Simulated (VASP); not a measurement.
# CaC2: single point with PBEsol

The system is CaC2.

```
Ca C
1.0
    -1.88594    1.88594    3.04201
     1.88594   -1.88594    3.04201
     1.88594    1.88594   -3.04201
Ca C
1 2
Cartesian
  0.0000 0.0000 0.0000
  0.0000 0.0000 3.6376
  0.0000 0.0000 2.4464
```

This cell differs from its parent crystal: strain -0.025 along x and y, -0.050 along z.

```yaml
Program: VASP 6.6.1
Task: single point
Functional: PBEsol
Potentials_or_basis: VASP PAW PBE potentials, release 64 (Ca_sv, C)
Cutoff: 520 eV
k_mesh: 10 × 10 × 10
Occupations: gaussian, width 0.05 eV
Spin: no spin polarisation
Dipole_correction: no
Further_INCAR_settings: ALGO = Normal; EDIFF = 1e-06; NBANDS = 16
```

```yaml
Pressure: 14.2 GPa
Largest_force: 6.133 eV/Å
Band_gap_on_the_k_mesh: 1.13 eV (least direct gap 2.29 eV)
```

Forces in eV/Å, atoms in the order of the input:
```
Ca   0.000  0.000  0.000
C    0.000  0.000  6.133
C    0.000  0.000 -6.133
```

Stress tensor (GPa, compression positive):
```
 2.46  0.00  0.00
 0.00  2.46  0.00
 0.00  0.00 37.77
```

Levels at points of the mesh, in eV from the valence-band top:
| k point | band 5 | band 6 | band 7 | band 8 | band 9 | band 10 | band 11 | band 12 | band 13 | band 14 |
| --- | --- | --- | --- | --- | --- | --- | --- | --- | --- | --- |
| (0.00, 0.00, 0.00) | -13.27 | -2.91 | -1.75 | -1.15 | -1.15 | 3.26 | 3.26 | 4.57 | 5.50 | 6.21 |
| (0.50, 0.00, 0.00) | -12.70 | -4.39 | -2.45 | -2.11 | -0.75 | 5.28 | 6.41 | 6.49 | 6.73 | 6.83 |
| (0.50, 0.50, 0.00) | -12.91 | -2.99 | -2.69 | -1.73 | -1.16 | 1.13 | 6.53 | 6.95 | 7.79 | 8.20 |
| (0.50, 0.50, 0.50) | -12.96 | -4.33 | -1.83 | -1.83 | -0.05 | 3.16 | 6.58 | 6.76 | 7.43 | 7.43 |

Run time: 100 s on 1 thread of Intel(R) Xeon(R) Platinum 8259CL CPU @ 2.50GHz (Skylake/Cascade Lake) (shared host), peak memory 0.21 GiB.

Caveat: the cell differs from its parent crystal (strain -0.025 along x and y, -0.050 along z); the stress differs along the axes, from 2 to 38 GPa; the PAW data sets were made with another functional, which shifts forces and pressure a little. A k mesh can miss the band edges.
